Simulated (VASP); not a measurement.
# CdPd (P4/mmm) in VASP: further runs, part 2 of 3

VASP 6.6.1. The steps go on from the part before.

### Step 3. Electric field gradients, PBEsol (15.98 Å³/atom)

The input, INCAR:

```
SYSTEM = CdPd
PREC = Accurate ; ENCUT = 520
EDIFF = 1E-8 ; ISMEAR = -1
SIGMA = 0.05 ; LREAL = .FALSE.
LASPH = .TRUE. ; NELM = 60
ALGO = Normal ; ISIF = 2
LWAVE = .FALSE. ; LCHARG = .FALSE.
GGA = PS ; LEFG = .TRUE.
NBANDS = 18
```

The input, KPOINTS:

```
regular mesh
0
G
  11 11 9
  0 0 0
```

The input, POSCAR:

```
CdPd
1.0
    2.9866814705      0.0000000000      0.0000000000
    0.0000000000      2.9866814705      0.0000000000
    0.0000000000      0.0000000000      3.5819264168
Cd Pd
1 1
Direct
    0.0000000000      0.0000000000      0.0000000000
    0.5000000000      0.5000000000      0.5000000000
```

Potentials or basis: VASP PAW PBE potentials, release 64 (Cd, Pd).

The run is started by

```
cat potpaw_PBE.64/Cd/POTCAR potpaw_PBE.64/Pd/POTCAR > POTCAR
mpirun -np 1 vasp_std > vasp.out
```

OUTCAR:

```text
SYSTEM = CdPd
   PREC = Accurate
   ENCUT = 520
   EDIFF = 1E-8
   ISMEAR = -1
   LREAL = .FALSE.
   LASPH = .TRUE.
   NELM = 60
   ISIF = 2
   GGA = PS

 ion  position               nearest neighbor table
   1  0.000  0.000  0.000-   2 2.77   2 2.77   2 2.77   2 2.77   2 2.77   2 2.77   2 2.77   2 2.77

   2  0.500  0.500  0.500-   1 2.77   1 2.77   1 2.77   1 2.77   1 2.77   1 2.77   1 2.77   1 2.77

  LATTYP: Found a simple tetragonal cell.
 ALAT       =     2.9866814705
 C/A-ratio  =     1.1992997754

  Lattice vectors:

 A1 = (   2.9866814705,   0.0000000000,   0.0000000000)
 A2 = (   0.0000000000,   2.9866814705,   0.0000000000)
 A3 = (   0.0000000000,   0.0000000000,   3.5819264168)

Analysis of symmetry for initial positions (statically):
=====================================================================
 Subroutine PRICEL returns:
 Original cell was already a primitive cell.

 Routine SETGRP: Setting up the symmetry group for a
 simple tetragonal supercell.

 Subroutine GETGRP returns: Found 16 space group operations
 (whereof 16 operations were pure point group operations)
 out of a pool of 16 trial point group operations.

The static configuration has the point symmetry D_4h.

Analysis of symmetry for dynamics (positions and initial velocities):
=====================================================================
 Subroutine PRICEL returns:
 Original cell was already a primitive cell.

 Routine SETGRP: Setting up the symmetry group for a
 simple tetragonal supercell.

 Subroutine GETGRP returns: Found 16 space group operations
 (whereof 16 operations were pure point group operations)
 out of a pool of 16 trial point group operations.

The dynamic configuration has the point symmetry D_4h.

 Subroutine INISYM returns: Found 16 space group operations
 (whereof 16 operations are pure point group operations),
 and found     1 'primitive' translations

----------------------------------------------------------------------------------------

                                     Primitive cell

  volume of cell :      31.9517

  direct lattice vectors                    reciprocal lattice vectors
     2.986681471  0.000000000  0.000000000     0.334819769  0.000000000  0.000000000
     0.000000000  2.986681471  0.000000000     0.000000000  0.334819769  0.000000000
     0.000000000  0.000000000  3.581926417     0.000000000  0.000000000  0.279179381

  length of vectors
     2.986681471  2.986681471  3.581926417     0.334819769  0.334819769  0.279179381

  position of ions in fractional coordinates (direct lattice)
     0.000000000  0.000000000  0.000000000
     0.500000000  0.500000000  0.500000000

  ion indices of the primitive-cell ions
   primitive index   ion index
                 1           1
                 2           2

----------------------------------------------------------------------------------------

 KPOINTS: regular mesh

Automatic generation of k-mesh.
 Grid dimensions read from file:
[... 72 lines left out ...]
   ISYM   =      2    0-nonsym 1-usesym 2-fastsym
   POTIM  = 0.5000    time-step for ionic-motion
   TEBEG  =    0.0;   TEEND  =   0.0 temperature during run
   PSTRESS=    0.0 pullay stress
   NELECT =      22.0000    total number of electrons
   NUPDOWN=      -1.0000    fix difference up-down
   EMIN   =  10.00;   EMAX   =-10.00  energy-range for DOS
   EFERMI =   0.00;   METHOD = LEGACY
   ISMEAR =    -1;   SIGMA  =   0.05  broadening in eV -4-tet -1-fermi 0-gaus
   EFERMI_NEDOS =   21; number of points for ismear=-14 and -15
   IALGO  =     38    algorithm
   IMIX   =      4    mixing-type and parameters
     AMIX     =   0.40;   BMIX     =  1.00
     AMIX_MAG =   1.60;   BMIX_MAG =  1.00
  volume/ion in A,a.u.               =      15.98       107.81
  Fermi-wavevector in a.u.,A,eV,Ry     =   1.445609  2.731805 28.433264  2.089786
  Thomas-Fermi vector in A             =   2.563772
   LORBIT       =      0    0 simple, 1 ext, 2 COOP (PROOUT), +10 PAW based schemes
   GGA     = PS    functional components
   LHFCALC =     F    Hartree Fock is set to
   AEXX    =    0.0000 exact exchange contribution
   IVDW    =     0    specifies the selected vdW correction
   LEPSILON=     F    determine dielectric tensor
   LRPA    =     F    only Hartree local field effects (RPA)
 non-spin polarized calculation
  energy-cutoff  :      520.00
  volume of cell :       31.95
 maximum number of plane-waves:       882
 NGX is ok and might be reduce to    24
   NGX = 11   NGY = 11   NGZ = 13

 number of electron      22.0000005 magnetization

 Free energy of the ion-electron system (eV)
  ---------------------------------------------------
  ext. energy  EPLUGINS =         0.00000000
  ---------------------------------------------------
  free energy    TOTEN  =        -7.97312745 eV

  energy without entropy =       -7.97016483  energy(sigma->0) =       -7.97164614

 E-fermi :   6.7176     XC(G=0): -12.8804

 val. band max:        6.7167474213   @ k =   0.2727   0.1818   0.4444
 cond. band min:       6.8287150376   @ k =   0.4545   0.4545   0.1111
 fundamental gap:      0.1119676164
 Fermi energy:         6.7176217814

 k-point     1 :       0.0000    0.0000    0.0000
  band No.  band energies     occupation
      1      -2.8440      2.00000
      2      -2.7116      2.00000
      3      -2.2381      2.00000
      4      -1.6914      2.00000
      5      -1.6914      2.00000
      6      -1.4111      2.00000
[... 481 lines left out ...]
      5      -1.5187      2.00000
      6      -1.3909      2.00000
[... 10 lines left out ...]
     17      22.4073      0.00000
     18      24.0215      0.00000

 [... further k-points ...]

------------------------ aborting loop because EDIFF is reached ----------------------------------------

  FORCE on cell =-STRESS in cart. coord.  units (eV):
  Direction    XX          YY          ZZ          XY          YZ          ZX
  --------------------------------------------------------------------------------------
  -------------------------------------------------------------------------------------
  Total        1.0604099      1.0604099      1.2621856      0.0000000     -0.0000000      0.0000000
  in kB       53.1728431     53.1728431     63.2906174      0.0000000     -0.0000000      0.0000000
  external PRESSURE =      56.5454345 kB  Pullay stress =       0.0000000 kB

 VOLUME and BASIS-vectors are now :
 -----------------------------------------------------------------------------
  energy-cutoff  :      520.00
  volume of cell :       31.95
      direct lattice vectors                 reciprocal lattice vectors
     2.986681471  0.000000000  0.000000000     0.334819769  0.000000000  0.000000000
     0.000000000  2.986681471  0.000000000     0.000000000  0.334819769  0.000000000
     0.000000000  0.000000000  3.581926417     0.000000000  0.000000000  0.279179381

 POSITION                                       TOTAL-FORCE (eV/Angst)
 -----------------------------------------------------------------------------------
      0.00000      0.00000      0.00000         0.000000      0.000000      0.000000
      1.49334      1.49334      1.79096         0.000000      0.000000      0.000000
 -----------------------------------------------------------------------------------
    total drift:                                0.000000      0.000000     -0.000000

  FREE ENERGIE OF THE ION-ELECTRON SYSTEM (eV)
  ---------------------------------------------------
  free  energy   TOTEN  =        -7.9731274546 eV

  energy  without entropy=       -7.9701648319  energy(sigma->0) =       -7.97164614

 Electric field gradients (V/A^2)
---------------------------------------------------------------------
 ion       V_xx      V_yy      V_zz      V_xy      V_xz      V_yz
---------------------------------------------------------------------
   1      17.180    17.180   -34.360    -0.000    -0.000     0.000
   2     -14.739   -14.739    29.479    -0.000    -0.000    -0.000
---------------------------------------------------------------------

 Electric field gradients after diagonalization (V/A^2)
 (convention: |V_zz| > |V_xx| > |V_yy|)
----------------------------------------------------------------------
 ion       V_xx      V_yy      V_zz     asymmetry (V_yy - V_xx)/ V_zz
----------------------------------------------------------------------
   1      17.180    17.180   -34.360       0.000
   2     -14.739   -14.739    29.479       0.000
----------------------------------------------------------------------

           NMR quadrupolar parameters

 Cq : quadrupolar parameter    Cq=e*Q*V_zz/h
 eta: asymmetry parameters     (V_yy - V_xx)/ V_zz
 Q  : nuclear electric quadrupole moment in mb (millibarn)
----------------------------------------------------------------------
 ion       Cq(MHz)       eta       Q (mb)
----------------------------------------------------------------------
   1      -0.083       0.000       1.000
   2       0.071       0.000       1.000
----------------------------------------------------------------------
```

Run time: 33 s. Hardware: 1 thread of Intel Xeon 8481C, shared host; peak memory 0.19 GiB.

What came out:

- Free energy: -7.9731 eV
- Pressure: 5.7 GPa
- Band gap on the k mesh: zero (bands 11 and 12 overlap by 5.27 eV)
- Largest electric field gradient by atom: Cd -34.4; Pd +29.5 V/Å²

Electric field gradients, principal values (V/Å²):
```tsv
atom	least	middle	greatest (by size)
1 Cd	17.180	17.180	-34.360
2 Pd	-14.739	-14.739	29.479
```

Caveat: the cell stands under pressure; without QUAD_EFG the Cq values of the log hold for a quadrupole moment of 1 mb, not for the nuclei; the PAW data sets were made with another functional, which shifts forces and pressure a little.

### Step 4. Electric field gradients, PBEsol (16.81 Å³/atom)

This run uses another cell than the first one, of 16.81 Å³/atom.

The input, INCAR:

```
SYSTEM = CdPd
  PREC = Accurate
  ENCUT = 520
  EDIFF = 1E-8
  ISMEAR = -1
  SIGMA = 0.05
  LREAL = .FALSE.
  LASPH = .TRUE.
  NELM = 100
  ALGO = Normal
  ISIF = 2
  LWAVE = .FALSE.
  LCHARG = .FALSE.
  GGA = PS
  LEFG = .TRUE.
  NBANDS = 18
```

The input, KPOINTS:

```
Automatic mesh
0
G
  11 11 9
  0 0 0
```

The input, POSCAR:

```
CdPd
1.0
    3.0376585456      0.0000000000      0.0000000000
    0.0000000000      3.0376585456      0.0000000000
    0.0000000000      0.0000000000      3.6430632115
Cd Pd
1 1
Direct
    0.0000000000      0.0000000000      0.0000000000
    0.5000000000      0.5000000000      0.5000000000
```

Potentials or basis: VASP PAW PBE potentials, release 64 (Cd, Pd).

The run is started by

```
cat potpaw_PBE.64/Cd/POTCAR potpaw_PBE.64/Pd/POTCAR > POTCAR
mpirun -np 1 vasp_std > vasp.out
```

OUTCAR:

```text
SYSTEM = CdPd
   PREC = Accurate
   ENCUT = 520
   EDIFF = 1E-8
   ISMEAR = -1
   LREAL = .FALSE.
   LASPH = .TRUE.
   NELM = 100
   ISIF = 2
   GGA = PS

 ion  position               nearest neighbor table
   1  0.000  0.000  0.000-   2 2.82   2 2.82   2 2.82   2 2.82   2 2.82   2 2.82   2 2.82   2 2.82

   2  0.500  0.500  0.500-   1 2.82   1 2.82   1 2.82   1 2.82   1 2.82   1 2.82   1 2.82   1 2.82

  LATTYP: Found a simple tetragonal cell.
 ALAT       =     3.0376585456
 C/A-ratio  =     1.1992997754

  Lattice vectors:

 A1 = (   3.0376585456,   0.0000000000,   0.0000000000)
 A2 = (   0.0000000000,   3.0376585456,   0.0000000000)
 A3 = (   0.0000000000,   0.0000000000,   3.6430632115)

Analysis of symmetry for initial positions (statically):
=====================================================================
 Subroutine PRICEL returns:
 Original cell was already a primitive cell.

 Routine SETGRP: Setting up the symmetry group for a
 simple tetragonal supercell.

 Subroutine GETGRP returns: Found 16 space group operations
 (whereof 16 operations were pure point group operations)
 out of a pool of 16 trial point group operations.

The static configuration has the point symmetry D_4h.

Analysis of symmetry for dynamics (positions and initial velocities):
=====================================================================
 Subroutine PRICEL returns:
 Original cell was already a primitive cell.

 Routine SETGRP: Setting up the symmetry group for a
 simple tetragonal supercell.

 Subroutine GETGRP returns: Found 16 space group operations
 (whereof 16 operations were pure point group operations)
 out of a pool of 16 trial point group operations.

The dynamic configuration has the point symmetry D_4h.

 Subroutine INISYM returns: Found 16 space group operations
 (whereof 16 operations are pure point group operations),
 and found     1 'primitive' translations

----------------------------------------------------------------------------------------

                                     Primitive cell

  volume of cell :      33.6159

  direct lattice vectors                    reciprocal lattice vectors
     3.037658546  0.000000000  0.000000000     0.329200924  0.000000000  0.000000000
     0.000000000  3.037658546  0.000000000     0.000000000  0.329200924  0.000000000
     0.000000000  0.000000000  3.643063211     0.000000000  0.000000000  0.274494276

  length of vectors
     3.037658546  3.037658546  3.643063211     0.329200924  0.329200924  0.274494276

  position of ions in fractional coordinates (direct lattice)
     0.000000000  0.000000000  0.000000000
     0.500000000  0.500000000  0.500000000

  ion indices of the primitive-cell ions
   primitive index   ion index
                 1           1
                 2           2

----------------------------------------------------------------------------------------

 KPOINTS: Automatic mesh

Automatic generation of k-mesh.
[... 72 lines left out ...]
   ISIF   =      2    stress and relaxation
   ISYM   =      2    0-nonsym 1-usesym 2-fastsym
   POTIM  = 0.5000    time-step for ionic-motion
   TEBEG  =    0.0;   TEEND  =   0.0 temperature during run
   PSTRESS=    0.0 pullay stress
   NELECT =      22.0000    total number of electrons
   NUPDOWN=      -1.0000    fix difference up-down
   EMIN   =  10.00;   EMAX   =-10.00  energy-range for DOS
   EFERMI =   0.00;   METHOD = LEGACY
   ISMEAR =    -1;   SIGMA  =   0.05  broadening in eV -4-tet -1-fermi 0-gaus
   EFERMI_NEDOS =   21; number of points for ismear=-14 and -15
   IALGO  =     38    algorithm
   IMIX   =      4    mixing-type and parameters
     AMIX     =   0.40;   BMIX     =  1.00
     AMIX_MAG =   1.60;   BMIX_MAG =  1.00
  volume/ion in A,a.u.               =      16.81       113.43
  Fermi-wavevector in a.u.,A,eV,Ry     =   1.421349  2.685961 27.486954  2.020234
  Thomas-Fermi vector in A             =   2.542168
   LORBIT       =      0    0 simple, 1 ext, 2 COOP (PROOUT), +10 PAW based schemes
   GGA     = PS    functional components
   LHFCALC =     F    Hartree Fock is set to
   AEXX    =    0.0000 exact exchange contribution
   IVDW    =     0    specifies the selected vdW correction
   LEPSILON=     F    determine dielectric tensor
   LRPA    =     F    only Hartree local field effects (RPA)
 non-spin polarized calculation
  energy-cutoff  :      520.00
  volume of cell :       33.62
 maximum number of plane-waves:       917
 NGX is ok and might be reduce to    24
   NGX = 11   NGY = 11   NGZ = 13

 number of electron      21.9999994 magnetization

 Free energy of the ion-electron system (eV)
  ---------------------------------------------------
  ext. energy  EPLUGINS =         0.00000000
  ---------------------------------------------------
  free energy    TOTEN  =        -7.99144464 eV

  energy without entropy =       -7.98815931  energy(sigma->0) =       -7.98980197

 E-fermi :   6.1105     XC(G=0): -12.5783

 val. band max:        6.0767106822   @ k =   0.2727   0.1818   0.4444
 cond. band min:       6.1130724362   @ k =   0.4545   0.0000   0.3333
 fundamental gap:      0.0363617539
 Fermi energy:         6.1105371661

 k-point     1 :       0.0000    0.0000    0.0000
  band No.  band energies     occupation
      1      -3.2088      2.00000
      2      -3.0471      2.00000
      3      -2.4734      2.00000
      4      -2.1731      2.00000
      5      -2.1731      2.00000
      6      -1.9332      2.00000
[... 481 lines left out ...]
      5      -2.0308      2.00000
      6      -1.6741      2.00000
[... 10 lines left out ...]
     17      21.2943      0.00000
     18      23.1865      0.00000

 [... further k-points ...]

------------------------ aborting loop because EDIFF is reached ----------------------------------------

  FORCE on cell =-STRESS in cart. coord.  units (eV):
  Direction    XX          YY          ZZ          XY          YZ          ZX
  --------------------------------------------------------------------------------------
  -------------------------------------------------------------------------------------
  Total       -0.4442295     -0.4442295     -0.2592214      0.0000000      0.0000000      0.0000000
  in kB      -21.1725607    -21.1725607    -12.3548324      0.0000000      0.0000000      0.0000000
  external PRESSURE =     -18.2333179 kB  Pullay stress =       0.0000000 kB

 VOLUME and BASIS-vectors are now :
 -----------------------------------------------------------------------------
  energy-cutoff  :      520.00
  volume of cell :       33.62
      direct lattice vectors                 reciprocal lattice vectors
     3.037658546  0.000000000  0.000000000     0.329200924  0.000000000  0.000000000
     0.000000000  3.037658546  0.000000000     0.000000000  0.329200924  0.000000000
     0.000000000  0.000000000  3.643063211     0.000000000  0.000000000  0.274494276

 POSITION                                       TOTAL-FORCE (eV/Angst)
 -----------------------------------------------------------------------------------
      0.00000      0.00000      0.00000         0.000000      0.000000      0.000000
      1.51883      1.51883      1.82153         0.000000      0.000000      0.000000
 -----------------------------------------------------------------------------------
    total drift:                                0.000000      0.000000     -0.000000

  FREE ENERGIE OF THE ION-ELECTRON SYSTEM (eV)
  ---------------------------------------------------
  free  energy   TOTEN  =        -7.9914446383 eV

  energy  without entropy=       -7.9881593063  energy(sigma->0) =       -7.98980197

 Electric field gradients (V/A^2)
---------------------------------------------------------------------
 ion       V_xx      V_yy      V_zz      V_xy      V_xz      V_yz
---------------------------------------------------------------------
   1      16.288    16.288   -32.576     0.000     0.000     0.000
   2     -12.959   -12.959    25.917    -0.000     0.000     0.000
---------------------------------------------------------------------

 Electric field gradients after diagonalization (V/A^2)
 (convention: |V_zz| > |V_xx| > |V_yy|)
----------------------------------------------------------------------
 ion       V_xx      V_yy      V_zz     asymmetry (V_yy - V_xx)/ V_zz
----------------------------------------------------------------------
   1      16.288    16.288   -32.576       0.000
   2     -12.959   -12.959    25.917       0.000
----------------------------------------------------------------------

           NMR quadrupolar parameters

 Cq : quadrupolar parameter    Cq=e*Q*V_zz/h
 eta: asymmetry parameters     (V_yy - V_xx)/ V_zz
 Q  : nuclear electric quadrupole moment in mb (millibarn)
----------------------------------------------------------------------
 ion       Cq(MHz)       eta       Q (mb)
----------------------------------------------------------------------
   1      -0.079       0.000       1.000
   2       0.063       0.000       1.000
----------------------------------------------------------------------
```

Run time: 29 s. Hardware: 1 thread of Intel Xeon 8481C, shared host; peak memory 0.19 GiB.

Results:

- Free energy: -7.9914 eV
- Pressure: -1.8 GPa
- Band gap on the k mesh: zero (bands 11 and 12 overlap by 4.96 eV)
- Largest electric field gradient by atom: Cd -32.6; Pd +25.9 V/Å²

Levels at points of the mesh, in eV from the Fermi level:
| k point | band 9 | band 10 | band 11 | band 12 | band 13 | band 14 |
| --- | --- | --- | --- | --- | --- | --- |
| (0.00, 0.00, 0.00) | -1.71 | -1.71 | -1.43 | 3.08 | 8.13 | 8.13 |

Electric field gradients, principal values (V/Å²):
```tsv
atom	least	middle	greatest (by size)
1 Cd	16.288	16.288	-32.576
2 Pd	-12.959	-12.959	25.917
```

Caveat: without QUAD_EFG the Cq values of the log hold for a quadrupole moment of 1 mb, not for the nuclei; the PAW data sets were made with another functional, which shifts forces and pressure a little.

(Part 2 of 3 ends here.)

The gap in the log of VASP goes by the Fermi energy; the results here count the filled bands.